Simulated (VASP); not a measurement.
# CaC2 (Immm) in VASP: a series of runs

CaC2 is run at these levels: r2SCAN; tasks: single point.

Everything below comes from runs of VASP 6.6.1. Logs are shortened: lines on timing, memory, paths and dates and some standing lists are left out, and cuts for length are marked.

## 1. The cell of the first run

Symmetry: Immm, No. 71, orthorhombic system. The conventional cell has a = 3.790 Å, b = 4.887 Å, c = 5.360 Å, α = 90.00°, β = 90.00°, γ = 90.00°. Ca (site symmetry mmm) has 12 C at 2.62 to 3.61 Å and 2 Ca at 3.79 Å within 3.8 Å. Within 1.7 Å of C (site symmetry m2m) lie 1 C at 1.26 Å.

## 2. Single point, r2SCAN

File POSCAR:

```
CaC2
1.0
   -1.8948765550      2.4432612300      2.6801311800
    1.8948765550     -2.4432612300      2.6801311800
    1.8948765550      2.4432612300     -2.6801311800
Ca C
1 2
Direct
    0.0000000000      0.0000000000      0.0000000000
    0.3712390700      0.5000000000      0.8712390700
    0.6287609300      0.5000000000      0.1287609300
```

File INCAR.step1:

```
ALGO = Normal ; EDIFF = 1E-4
ENCUT = 520 ; GGA = PE
ISMEAR = 0 ; LASPH = T
LCHARG = F ; LREAL = F
LWAVE = T ; NBANDS = 16
NELM = 100 ; PREC = Accurate
SIGMA = 0.1
```

File INCAR.step2:

```
ALGO = Normal ; EDIFF = 1E-6
ENCUT = 520 ; ISIF = 2
ISMEAR = 0 ; ISTART = 1
LASPH = T ; LCHARG = F
LMIXTAU = T ; LREAL = F
LWAVE = F ; METAGGA = R2SCAN
NBANDS = 16 ; NELM = 100
PREC = Accurate ; SIGMA = 0.1
```

File KPOINTS:

```
k-points
0
Gamma
  6 6 6
```

Potentials or basis: VASP PAW PBE potentials, release 64 (Ca_sv, C).

Run with:

```
$ cat potpaw_PBE.64/Ca_sv/POTCAR potpaw_PBE.64/C/POTCAR > POTCAR
$ cp INCAR.step1 INCAR
$ mpirun -np 1 vasp_std > vasp.out
$ cp INCAR.step2 INCAR
$ mpirun -np 1 vasp_std > vasp.out
```

OUTCAR:

```text
EDIFF = 1E-6
   ENCUT = 520
   ISIF = 2
   ISMEAR = 0
   ISTART = 1
   LASPH = T
   LREAL = F
   METAGGA = R2SCAN
   NELM = 100
   PREC = Accurate

 ion  position               nearest neighbor table
   1  0.000  0.000  0.000-
   2  0.371  0.500  0.871-   3 1.26
   3  0.629  0.500  0.129-   2 1.26

  LATTYP: Found a body centered orthorhombic cell.
 ALAT       =     3.7897531100
 B/A-ratio  =     1.2894039053
 C/A-ratio  =     1.4144093835

  Lattice vectors:

 A1 = (  -1.8948765550,   2.4432612300,   2.6801311800)
 A2 = (   1.8948765550,  -2.4432612300,   2.6801311800)
 A3 = (   1.8948765550,   2.4432612300,  -2.6801311800)

Analysis of symmetry for initial positions (statically):
=====================================================================
 Subroutine PRICEL returns:
 Original cell was already a primitive cell.

 Routine SETGRP: Setting up the symmetry group for a
 body centered orthorhombic supercell.

 Subroutine GETGRP returns: Found  8 space group operations
 (whereof  8 operations were pure point group operations)
 out of a pool of  8 trial point group operations.

The static configuration has the point symmetry D_2h.

Analysis of symmetry for dynamics (positions and initial velocities):
=====================================================================
 Subroutine PRICEL returns:
 Original cell was already a primitive cell.

 Routine SETGRP: Setting up the symmetry group for a
 body centered orthorhombic supercell.

 Subroutine GETGRP returns: Found  8 space group operations
 (whereof  8 operations were pure point group operations)
 out of a pool of  8 trial point group operations.

The dynamic configuration has the point symmetry D_2h.

 Subroutine INISYM returns: Found  8 space group operations
 (whereof  8 operations are pure point group operations),
 and found     1 'primitive' translations

----------------------------------------------------------------------------------------

                                     Primitive cell

  volume of cell :      49.6326

  direct lattice vectors                    reciprocal lattice vectors
    -1.894876555  2.443261230  2.680131180     0.000000000  0.204644511  0.186558033
     1.894876555 -2.443261230  2.680131180     0.263869432  0.000000000  0.186558033
     1.894876555  2.443261230 -2.680131180     0.263869432  0.204644511  0.000000000

  length of vectors
     4.091843807  4.091843807  4.091843807     0.276917452  0.323157820  0.333925820

  position of ions in fractional coordinates (direct lattice)
     0.000000000  0.000000000  0.000000000
     0.371239070  0.500000000  0.871239070
     0.628760930  0.500000000  0.128760930

  ion indices of the primitive-cell ions
   primitive index   ion index
                 1           1
                 2           2
                 3           3

----------------------------------------------------------------------------------------

 KPOINTS: k-points

Automatic generation of k-mesh.
 Grid dimensions read from file:
 generate k-points for:    6    6    6

 Generating k-lattice:

  Cartesian coordinates                     Fractional coordinates (reciprocal lattice)
     0.000000000  0.034107419  0.031093005     0.166666667  0.000000000  0.000000000
     0.043978239  0.000000000  0.031093005     0.000000000  0.166666667  0.000000000
     0.043978239  0.034107419  0.000000000     0.000000000  0.000000000  0.166666667

  Length of vectors
     0.046152909  0.053859637  0.055654303

  Shift w.r.t. Gamma in fractional coordinates (k-lattice)
     0.000000000  0.000000000  0.000000000

 Subroutine IBZKPT returns following result:
 ===========================================

 Found     46 irreducible k-points:

 Following reciprocal coordinates:
            Coordinates               Weight
  0.000000  0.000000  0.000000      1.000000
  0.166667  0.000000  0.000000      4.000000
  0.333333  0.000000  0.000000      4.000000
  0.500000  0.000000  0.000000      2.000000
  0.000000  0.166667  0.000000      4.000000
  0.166667  0.166667 -0.000000      8.000000
[... 16 lines left out ...]
 -0.166667  0.166667  0.166667      2.000000
  0.166667  0.333333  0.166667      4.000000
 [... further k-points ...]
   k-points           NKPTS =     46   k-points in BZ     NKDIM =     46   number of bands    NBANDS=     16
   number of dos      NEDOS =    301   number of ions     NIONS =      3
   total plane-waves  NPLWV =  27000
   dimension x,y,z NGX =    30 NGY =   30 NGZ =   30
   dimension x,y,z NGXF=    60 NGYF=   60 NGZF=   60
   ions per type =               1   2
   NGX,Y,Z   is equivalent  to a cutoff of  12.19, 12.19, 12.19 a.u.
   NGXF,Y,Z  is equivalent  to a cutoff of  24.38, 24.38, 24.38 a.u.
 SYSTEM =  unknown system
   PREC   = accura    normal or accurate (medium, high low for compatibility)
   ISTART =      1    job   : 0-new  1-cont  2-samecut
   ICHARG =      0    charge: 1-file 2-atom 10-const
   ISPIN  =      1    spin polarized calculation?
   LNONCOLLINEAR =      F non collinear calculations
   LSORBIT =      F    spin-orbit coupling
   LASPH  =      T    aspherical Exc in radial PAW
   ENCUT  =  520.0 eV  38.22 Ry    6.18 a.u.   7.61  7.61  7.61*2*pi/ulx,y,z
   NELM   =    100;   NELMIN=  2; NELMDL=  0     # of ELM steps
   EDIFF  = 0.1E-05   stopping-criterion for ELM
   LREAL  =      F    real-space projection
   EDIFFG = 0.1E-04   stopping-criterion for IOM
   NSW    =      0    number of steps for IOM
   IBRION =     -1    ionic relax: 0-MD 1-quasi-New 2-CG
   NFREE  =      0    steps in history (QN), initial steepest desc. (CG)
   ISIF   =      2    stress and relaxation
   ISYM   =      2    0-nonsym 1-usesym 2-fastsym
   POTIM  = 0.5000    time-step for ionic-motion
   TEBEG  =    0.0;   TEEND  =   0.0 temperature during run
   PSTRESS=    0.0 pullay stress
   NELECT =      18.0000    total number of electrons
   NUPDOWN=      -1.0000    fix difference up-down
   EMIN   =  10.00;   EMAX   =-10.00  energy-range for DOS
   EFERMI =   0.00;   METHOD = LEGACY
   ISMEAR =     0;   SIGMA  =   0.10  broadening in eV -4-tet -1-fermi 0-gaus
   EFERMI_NEDOS =   21; number of points for ismear=-14 and -15
   IALGO  =     38    algorithm
   IMIX   =      4    mixing-type and parameters
     AMIX     =   0.40;   BMIX     =  1.00
     AMIX_MAG =   1.60;   BMIX_MAG =  1.00
  volume/ion in A,a.u.               =      16.54       111.65
  Fermi-wavevector in a.u.,A,eV,Ry     =   1.167464  2.206186 18.544352  1.362971
  Thomas-Fermi vector in A             =   2.303963
   LORBIT       =      0    0 simple, 1 ext, 2 COOP (PROOUT), +10 PAW based schemes
   METAGGA = R2SCAN    functional components
   LHFCALC =     F    Hartree Fock is set to
   AEXX    =    0.0000 exact exchange contribution
   IVDW    =     0    specifies the selected vdW correction
   LEPSILON=     F    determine dielectric tensor
   LRPA    =     F    only Hartree local field effects (RPA)
 non-spin polarized calculation
 Gauss-broadening in eV      SIGMA  =   0.10
  energy-cutoff  :      520.00
  volume of cell :       49.63
 maximum number of plane-waves:      1351
   NGX = 15   NGY = 15   NGZ = 15

 number of electron      18.0000000 magnetization

 Free energy of the ion-electron system (eV)
  ---------------------------------------------------
  ext. energy  EPLUGINS =         0.00000000
  ---------------------------------------------------
  free energy    TOTEN  =       -27.31413145 eV

  energy without entropy =      -27.31413145  energy(sigma->0) =      -27.31413145

 E-fermi :   1.0064     XC(G=0):  -9.7361

 val. band max:        0.5296118685   @ k =   0.3333  -0.1667   0.1667
 cond. band min:       3.3443687547   @ k =   0.0000   0.0000   0.0000
 fundamental gap:      2.8147568862
 Fermi energy:         1.0064260933

 k-point     1 :       0.0000    0.0000    0.0000
  band No.  band energies     occupation
      1     -39.5343      2.00000
      2     -19.6719      2.00000
      3     -19.6628      2.00000
      4     -19.5535      2.00000
      5     -12.4426      2.00000
      6      -2.0033      2.00000
[... 8 lines left out ...]
     15      10.2994      0.00000
     16      11.3194      0.00000

 k-point     2 :       0.1667    0.0000    0.0000
  band No.  band energies     occupation
      1     -39.5327      2.00000
      2     -19.7013      2.00000
      3     -19.6644      2.00000
      4     -19.5572      2.00000
      5     -12.3496      2.00000
      6      -2.8240      2.00000
[... 8 lines left out ...]
     15       9.8794      0.00000
     16      10.8254      0.00000

 k-point     3 :       0.3333    0.0000    0.0000
  band No.  band energies     occupation
      1     -39.5296      2.00000
      2     -19.7667      2.00000
      3     -19.6592      2.00000
      4     -19.5645      2.00000
      5     -12.1580      2.00000
      6      -3.6178      2.00000
[... 8 lines left out ...]
     15       9.2003      0.00000
     16      10.0968      0.00000

 k-point     4 :       0.5000    0.0000    0.0000
  band No.  band energies     occupation
      1     -39.5280      2.00000
      2     -19.7989      2.00000
      3     -19.6565      2.00000
      4     -19.5682      2.00000
      5     -12.0588      2.00000
      6      -3.9293      2.00000
[... 8 lines left out ...]
     15       8.9610      0.00000
     16       9.5824      0.00000
[... 324 lines left out ...]
 k-point    22 :       0.3333    0.1667    0.1667
  band No.  band energies     occupation
      1     -39.5223      2.00000
      2     -19.7481      2.00000
      3     -19.6748      2.00000
      4     -19.6644      2.00000
      5     -12.0207      2.00000
      6      -3.2918      2.00000
[... 8 lines left out ...]
     15       9.7596      0.00000
     16      10.3454      0.00000

 k-point    23 :      -0.1667    0.1667    0.1667
  band No.  band energies     occupation
      1     -39.5256      2.00000
      2     -19.6762      2.00000
      3     -19.6727      2.00000
      4     -19.6630      2.00000
      5     -12.2213      2.00000
      6      -2.6332      2.00000
[... 8 lines left out ...]
     15      10.3738      0.00000
     16      10.8188      0.00000

 k-point    24 :       0.1667    0.3333    0.1667
  band No.  band energies     occupation
      1     -39.5204      2.00000
      2     -19.7382      2.00000
      3     -19.6926      2.00000
      4     -19.6766      2.00000
      5     -11.9974      2.00000
      6      -3.0261      2.00000
[... 8 lines left out ...]
     15       9.8434      0.00000
     16      10.3435      0.00000

 [... further k-points ...]
[... 5 lines left out ...]
  --------------------------------------------------------------------------------------
  -------------------------------------------------------------------------------------
  Total       -0.0434272     -0.7879736     -0.1497901     -0.0000000      0.0000000      0.0000000
  in kB       -1.4018625    -25.4363858     -4.8353389     -0.0000000      0.0000000      0.0000000
  external PRESSURE =     -10.5578624 kB  Pullay stress =       0.0000000 kB

 VOLUME and BASIS-vectors are now :
 -----------------------------------------------------------------------------
  energy-cutoff  :      520.00
  volume of cell :       49.63
      direct lattice vectors                 reciprocal lattice vectors
    -1.894876555  2.443261230  2.680131180     0.000000000  0.204644511  0.186558033
     1.894876555 -2.443261230  2.680131180     0.263869432  0.000000000  0.186558033
     1.894876555  2.443261230 -2.680131180     0.263869432  0.204644511  0.000000000

 POSITION                                       TOTAL-FORCE (eV/Angst)
 -----------------------------------------------------------------------------------
      0.00000      0.00000      0.00000        -0.000000     -0.000000     -0.000000
      1.89488      1.81407     -0.00000         0.000000      0.572545     -0.000000
     -0.00000      0.62919      2.68013         0.000000     -0.572545      0.000000
 -----------------------------------------------------------------------------------
    total drift:                                0.000000      0.000000      0.000000

  FREE ENERGIE OF THE ION-ELECTRON SYSTEM (eV)
  ---------------------------------------------------
  free  energy   TOTEN  =       -27.3141314501 eV

  energy  without entropy=      -27.3141314501  energy(sigma->0) =      -27.31413145
```

Run time: 98 s. Hardware: 1 thread of AMD EPYC 9R14 (Zen 4), shared host; peak memory 0.16 GiB.

What came out:

| Quantity | Value |
| --- | --- |
| Free energy | -27.3141 eV |
| Pressure | -1.1 GPa |
| Largest force | 0.573 eV/Å |
| Band gap on the k mesh | 2.81 eV (least direct gap 2.94 eV) |

Forces in eV/Å, atoms in the order of the input:
```
Ca   0.000  0.000  0.000
C    0.000  0.573  0.000
C    0.000 -0.573  0.000
```

Stress tensor (GPa, compression positive):
```
-0.14  0.00  0.00
 0.00 -2.54  0.00
 0.00  0.00 -0.48
```

Caveat: the PAW data sets were made with another functional, which shifts forces and pressure a little. A k mesh can miss the band edges.

## 3. Single point, r2SCAN

File POSCAR:

```
CaC2
1.0
    3.8916050263      0.0000000000      0.0000000000
    0.0000000000      5.0171023033      0.0000000000
    0.0000000000      0.0000000000      5.2799226267
Ca C
2 4
Direct
    0.0000000000      0.0000000000      0.0000000000
    0.5000000000      0.5000000000      0.5000000000
    0.0000000000      0.8751630929      0.5000000000
    0.0000000000      0.1248369071      0.5000000000
    0.5000000000      0.3751630929      0.0000000000
    0.5000000000      0.6248369071      0.0000000000
```

File INCAR.step1:

```
PREC = Accurate
ENCUT = 520
ISMEAR = 0
SIGMA = 0.02
LREAL = False
LASPH = True
NELM = 100
NBANDS = 27
GGA = PE
ALGO = Normal
EDIFF = 1E-4
LWAVE = True
LCHARG = False
```

File INCAR.step2:

```
PREC = Accurate
ENCUT = 520
EDIFF = 1E-6
ISMEAR = 0
SIGMA = 0.02
LREAL = False
LASPH = True
NELM = 100
ALGO = Normal
ISIF = 2
LWAVE = False
LCHARG = False
METAGGA = R2SCAN
LMIXTAU = True
NBANDS = 27
ISTART = 1
```

File KPOINTS:

```
Automatic mesh
0
Gamma
  6 6 4
```

Potentials or basis: VASP PAW PBE potentials, release 64 (Ca_sv, C).

Run with:

```
$ cat potpaw_PBE.64/Ca_sv/POTCAR potpaw_PBE.64/C/POTCAR > POTCAR
$ cp INCAR.step1 INCAR
$ mpirun -np 1 vasp_std > vasp.out
$ cp INCAR.step2 INCAR
$ mpirun -np 1 vasp_std > vasp.out
```

OUTCAR:

```text
PREC = Accurate
   ENCUT = 520
   EDIFF = 1E-6
   ISMEAR = 0
   LREAL = False
   LASPH = True
   NELM = 100
   ISIF = 2
   METAGGA = R2SCAN
   ISTART = 1

 ion  position               nearest neighbor table
   1  0.000  0.000  0.000-
   2  0.500  0.500  0.500-
   3  0.000  0.875  0.500-   4 1.25
   4  0.000  0.125  0.500-   3 1.25
   5  0.500  0.375  0.000-   6 1.25
   6  0.500  0.625  0.000-   5 1.25

  LATTYP: Found a simple orthorhombic cell.
 ALAT       =     3.8916050263
 B/A-ratio  =     1.2892115899
 C/A-ratio  =     1.3567467898

  Lattice vectors:

 A1 = (   3.8916050263,   0.0000000000,   0.0000000000)
 A2 = (   0.0000000000,   5.0171023033,   0.0000000000)
 A3 = (   0.0000000000,   0.0000000000,   5.2799226267)

Analysis of symmetry for initial positions (statically):
=====================================================================
 Subroutine PRICEL returns following result:

  LATTYP: Found a body centered orthorhombic cell.
 ALAT       =     3.8916050263
 B/A-ratio  =     1.2892115899
 C/A-ratio  =     1.3567467898

[... 187 lines left out ...]
  ---------------------------------------------------
  free energy    TOTEN  =       -54.55751378 eV

  energy without entropy =      -54.55751378  energy(sigma->0) =      -54.55751378

 E-fermi :   0.5184     XC(G=0):  -9.5541

 val. band max:        0.3345817152   @ k =   0.0000   0.5000   0.0000
 cond. band min:       3.1808695165   @ k =   0.0000   0.0000   0.0000
 fundamental gap:      2.8462878014
 Fermi energy:         0.5184036323

 k-point     1 :       0.0000    0.0000    0.0000
  band No.  band energies     occupation
      1     -39.9259      2.00000
      2     -39.9157      2.00000
      3     -20.1198      2.00000
      4     -20.1092      2.00000
      5     -20.0498      2.00000
      6     -20.0369      2.00000
[... 709 lines left out ...]
     26       8.1529      0.00000
     27       8.7914      0.00000

 [... further k-points ...]
[... 5 lines left out ...]
  --------------------------------------------------------------------------------------
  -------------------------------------------------------------------------------------
  Total       -2.3159394     -2.5230356      0.2167546      0.0000000      0.0000000      0.0000000
  in kB      -35.9938663    -39.2125149      3.3687561      0.0000000      0.0000000      0.0000000
  external PRESSURE =     -23.9458750 kB  Pullay stress =       0.0000000 kB

 VOLUME and BASIS-vectors are now :
 -----------------------------------------------------------------------------
  energy-cutoff  :      520.00
  volume of cell :      103.09
      direct lattice vectors                 reciprocal lattice vectors
     3.891605026  0.000000000  0.000000000     0.256963385  0.000000000  0.000000000
     0.000000000  5.017102303  0.000000000     0.000000000  0.199318240  0.000000000
     0.000000000  0.000000000  5.279922627     0.000000000  0.000000000  0.189396715

 POSITION                                       TOTAL-FORCE (eV/Angst)
 -----------------------------------------------------------------------------------
      0.00000      0.00000      0.00000         0.000000      0.000000      0.000000
      1.94580      2.50855      2.63996        -0.000000      0.000000      0.000000
      0.00000      4.39078      2.63996         0.000000     -0.169507      0.000000
      0.00000      0.62632      2.63996        -0.000000      0.169507      0.000000
      1.94580      1.88223      0.00000         0.000000     -0.169507     -0.000000
      1.94580      3.13487      0.00000         0.000000      0.169507     -0.000000
 -----------------------------------------------------------------------------------
    total drift:                                0.000000      0.000000      0.000000

  FREE ENERGIE OF THE ION-ELECTRON SYSTEM (eV)
  ---------------------------------------------------
  free  energy   TOTEN  =       -54.5575137807 eV

  energy  without entropy=      -54.5575137807  energy(sigma->0) =      -54.55751378
```

It took 4.6 min on 1 thread of AMD EPYC 9R14 (Zen 4), shared host; peak memory 0.26 GiB.

What came out:

* Free energy: -54.5575 eV
* Pressure: -2.4 GPa
* Largest force: 0.170 eV/Å
* Band gap on the k mesh: 2.85 eV

Forces on the atoms (eV/Å):
```
Ca   0.000  0.000  0.000
Ca   0.000  0.000  0.000
C    0.000 -0.170  0.000
C    0.000  0.170  0.000
C    0.000 -0.170  0.000
C    0.000  0.170  0.000
```

Levels at points of the mesh, in eV from the valence-band top:
```tsv
k point	band 14	band 15	band 16	band 17	band 18	band 19	band 20	band 21	band 22	band 23
(0.00, 0.00, 0.00)	-1.96	-0.81	-0.81	-0.44	-0.19	2.85	4.14	4.91	5.60	6.32
(0.50, 0.00, 0.00)	-2.22	-1.18	-1.18	-0.25	-0.25	4.55	4.55	5.91	5.91	5.99
(0.00, 0.50, 0.00)	-1.36	-0.79	-0.79	0.00	0.00	4.53	4.53	5.85	5.85	6.81
(0.50, 0.50, 0.00)	-1.27	-1.03	-1.03	-0.60	-0.60	3.19	3.19	4.48	4.48	7.51
(0.00, 0.00, 0.50)	-2.45	-0.80	-0.80	-0.60	-0.60	4.80	4.80	5.35	5.35	5.53
(0.50, 0.00, 0.50)	-2.58	-1.14	-1.14	-0.72	-0.72	4.80	4.80	6.83	6.83	7.26
(0.00, 0.50, 0.50)	-1.57	-0.85	-0.85	-0.20	-0.20	5.35	5.35	5.97	5.97	6.75
(0.50, 0.50, 0.50)	-1.76	-1.75	-1.75	-0.50	-0.50	4.35	4.35	5.08	5.08	6.97
```

Caveat: the PAW data sets were made with another functional, which shifts forces and pressure a little. A k mesh can miss the band edges.

(Continued in part 2 of 2.)
